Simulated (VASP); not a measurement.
# NbB2 (P6/mmm) in VASP: relaxation of shape and atoms at fixed volume with PBEsol

Aim: the relaxation of shape and atoms at fixed volume of NbB2 with PBEsol.

Program: VASP 6.6.1. These are calculated values, not measurements. Logs are shortened: lines on timing, memory, paths and dates and some standing lists are left out, and cuts for length are marked.

**1. The cell of the first run**

Symmetry: P6/mmm, No. 191, hexagonal system. Conventional cell: a = 3.127 Å, b = 3.127 Å, c = 3.319 Å, α = 90.00°, β = 90.00°, γ = 120.00°. Nb (site symmetry 6/mmm) has 12 B at 2.45 Å and 8 Nb at 3.13 to 3.32 Å within 3.4 Å. Within 2.5 Å of B (site symmetry -6m2) lie 3 B at 1.81 Å and 6 Nb at 2.45 Å.

**2. Relaxation of shape and atoms at fixed volume, PBEsol (9.37 Å³/atom)**

The input, INCAR:

```
SYSTEM = NbB2
PREC = Accurate ; ENCUT = 600
EDIFF = 1E-7 ; ISMEAR = 0
SIGMA = 0.1 ; LREAL = .FALSE.
LASPH = .TRUE. ; NELM = 100
ALGO = Normal ; ISIF = 4
LWAVE = .FALSE. ; LCHARG = .FALSE.
GGA = PS ; IBRION = 2
NSW = 50 ; EDIFFG = -0.01
```

The input, KPOINTS:

```
regular mesh
0
G
  18 18 12
  0 0 0
```

The input, POSCAR:

```
NbB2
1.0
    3.1274569491      0.0000000000      0.0000000000
   -1.5637284745      2.7084571671      0.0000000000
    0.0000000000      0.0000000000      3.3187463100
Nb B
1 2
Direct
    0.0000000000      0.0000000000      0.0000000000
    0.3333333333      0.6666666667      0.5000000000
    0.6666666667      0.3333333333      0.5000000000
```

Potentials or basis: VASP PAW PBE potentials, release 64 (Nb_sv, B).

Run with:

```sh
$ cat potpaw_PBE.64/Nb_sv/POTCAR potpaw_PBE.64/B/POTCAR > POTCAR
$ mpirun -np 1 vasp_std > vasp.out
```

OUTCAR:

```text
SYSTEM = NbB2
   PREC = Accurate
   ENCUT = 600
   EDIFF = 1E-7
   ISMEAR = 0
   LREAL = .FALSE.
   LASPH = .TRUE.
   NELM = 100
   ISIF = 4
   GGA = PS
   IBRION = 2
   NSW = 50
   EDIFFG = -0.01

 ion  position               nearest neighbor table
   1  0.000  0.000  0.000-   2 2.45   3 2.45   2 2.45   3 2.45   2 2.45   2 2.45   3 2.45   3 2.45
                             3 2.45   3 2.45   2 2.45   2 2.45
   2  0.333  0.667  0.500-   3 1.81   3 1.81   3 1.81   1 2.45   1 2.45   1 2.45   1 2.45   1 2.45
                             1 2.45
   3  0.667  0.333  0.500-   2 1.81   2 1.81   2 1.81   1 2.45   1 2.45   1 2.45   1 2.45   1 2.45
                             1 2.45

  LATTYP: Found a hexagonal cell.
 ALAT       =     3.1274569491
 C/A-ratio  =     1.0611645065

  Lattice vectors:

 A1 = (   3.1274569491,   0.0000000000,   0.0000000000)
 A2 = (  -1.5637284745,   2.7084571671,   0.0000000000)
 A3 = (   0.0000000000,   0.0000000000,   3.3187463100)

Analysis of symmetry for initial positions (statically):
=====================================================================
 Subroutine PRICEL returns:
 Original cell was already a primitive cell.

 Routine SETGRP: Setting up the symmetry group for a
 hexagonal supercell.

 Subroutine GETGRP returns: Found 24 space group operations
 (whereof 24 operations were pure point group operations)
 out of a pool of 24 trial point group operations.

The static configuration has the point symmetry D_6h.

Analysis of symmetry for dynamics (positions and initial velocities):
=====================================================================
 Subroutine PRICEL returns:
 Original cell was already a primitive cell.

 Routine SETGRP: Setting up the symmetry group for a
 hexagonal supercell.

 Subroutine GETGRP returns: Found 24 space group operations
 (whereof 24 operations were pure point group operations)
 out of a pool of 24 trial point group operations.

The dynamic configuration has the point symmetry D_6h.

 Subroutine INISYM returns: Found 24 space group operations
 (whereof 24 operations are pure point group operations),
 and found     1 'primitive' translations

----------------------------------------------------------------------------------------

                                     Primitive cell
[... 157 lines left out ...]
  energy-cutoff  :      600.00
  volume of cell :       28.11
      direct lattice vectors                 reciprocal lattice vectors
     3.127456949  0.000000000  0.000000000     0.319748606  0.184606944  0.000000000
    -1.563728474  2.708457167  0.000000000     0.000000000  0.369213888  0.000000000
     0.000000000  0.000000000  3.318746310     0.000000000  0.000000000  0.301318602

 POSITION                                       TOTAL-FORCE (eV/Angst)
 -----------------------------------------------------------------------------------
      0.00000      0.00000      0.00000         0.000000      0.000000      0.000000
     -0.00000      1.80564      1.65937        -0.000000     -0.000000      0.000000
      1.56373      0.90282      1.65937         0.000000      0.000000     -0.000000
 -----------------------------------------------------------------------------------
    total drift:                               -0.000000      0.000000      0.000000

  FREE ENERGIE OF THE ION-ELECTRON SYSTEM (eV)
  ---------------------------------------------------
  free  energy   TOTEN  =       -27.3873116563 eV

  energy  without entropy=      -27.3821340039  energy(sigma->0) =      -27.38472283

--------------------------------------- Ionic step        2  -------------------------------------------

 number of electron      19.0000001 magnetization

 Free energy of the ion-electron system (eV)
  ---------------------------------------------------
  ext. energy  EPLUGINS =         0.00000000
  ---------------------------------------------------
  free energy    TOTEN  =       -27.38736929 eV

  energy without entropy =      -27.38216605  energy(sigma->0) =      -27.38476767

 E-fermi :  12.2537     XC(G=0): -13.0934

 val. band max:       12.2536980055   @ k =   0.1667   0.0556   0.0833
 cond. band min:      12.2586182404   @ k =   0.1667   0.1111   0.4167
 fundamental gap:      0.0049202348
 Fermi energy:        12.2537400038

 k-point     1 :       0.0000    0.0000    0.0000
  band No.  band energies     occupation
      1     -43.4378      2.00000
      2     -19.6368      2.00000
      3     -19.2152      2.00000
      4     -19.2152      2.00000
      5      -1.9312      2.00000
      6       7.9450      2.00000
      7       7.9450      2.00000
      8       8.0159      2.00000
      9       9.1580      2.00000
     10      13.4395      0.00000
     11      13.4395      0.00000
     12      15.3546      0.00000
     13      15.3546      0.00000
[... 354 lines left out ...]
  band No.  band energies     occupation
      1     -43.3567      2.00000
      2     -19.8665      2.00000
      3     -19.5176      2.00000
      4     -19.4240      2.00000
      5       1.5167      2.00000
      6       3.0714      2.00000
      7       6.5504      2.00000
      8       7.3397      2.00000
      9       9.3373      2.00000
     10      11.2678      2.00000
     11      13.7192      0.00000
     12      15.1129      0.00000
     13      15.6408      0.00000

 [... further k-points ...]
[... 5 lines left out ...]
  --------------------------------------------------------------------------------------
  -------------------------------------------------------------------------------------
  Total       -1.5133874     -1.5133874     -1.4939126     -0.0000000      0.0000000     -0.0000000
  in kB      -86.2528274    -86.2528274    -85.1428933     -0.0000000      0.0000000     -0.0000000
  external PRESSURE =     -85.8828494 kB  Pullay stress =       0.0000000 kB

 VOLUME and BASIS-vectors are now :
 -----------------------------------------------------------------------------
  energy-cutoff  :      600.00
  volume of cell :       28.11
      direct lattice vectors                 reciprocal lattice vectors
     3.125869574 -0.000000000  0.000000000     0.319910980  0.184700691  0.000000000
    -1.562934787  2.707082460 -0.000000000     0.000000000  0.369401381  0.000000000
     0.000000000 -0.000000000  3.322117808     0.000000000  0.000000000  0.301012805

 POSITION                                       TOTAL-FORCE (eV/Angst)
 -----------------------------------------------------------------------------------
      0.00000     -0.00000      0.00000        -0.000000      0.000000      0.000000
     -0.00000      1.80472      1.66106         0.000000     -0.000000      0.000000
      1.56293      0.90236      1.66106        -0.000000      0.000000     -0.000000
 -----------------------------------------------------------------------------------
    total drift:                               -0.000000      0.000000      0.000000

  FREE ENERGIE OF THE ION-ELECTRON SYSTEM (eV)
  ---------------------------------------------------
  free  energy   TOTEN  =       -27.3873692948 eV

  energy  without entropy=      -27.3821660505  energy(sigma->0) =      -27.38476767

 reached required accuracy - stopping structural energy minimisation
```

Wall time 86 s (1 thread of Intel Xeon Platinum 8488C (Sapphire Rapids), shared host); peak memory 0.26 GiB.

Results:

```
Free energy               : -27.3874 eV
Energy gained by relaxing : 0.0 meV/atom
Ionic steps               : 2
Pressure after relaxing   : -8.6 GPa
Band gap on the k mesh    : zero (an odd number of electrons rules out a gap without spin polarisation)
```

Stress tensor (GPa, compression positive):
```
-8.63  0.00  0.00
 0.00 -8.63  0.00
 0.00  0.00 -8.51
```

Final structure:
```
CELL_PARAMETERS angstrom
3.12587 0.00000 0.00000
-1.56293 2.70708 0.00000
0.00000 0.00000 3.32212
ATOMIC_POSITIONS crystal
Nb 0.00000 0.00000 0.00000
B 0.33333 0.66667 0.50000
B 0.66667 0.33333 0.50000
```

Caveat: the PAW data sets were made with another functional, which shifts forces and pressure a little.
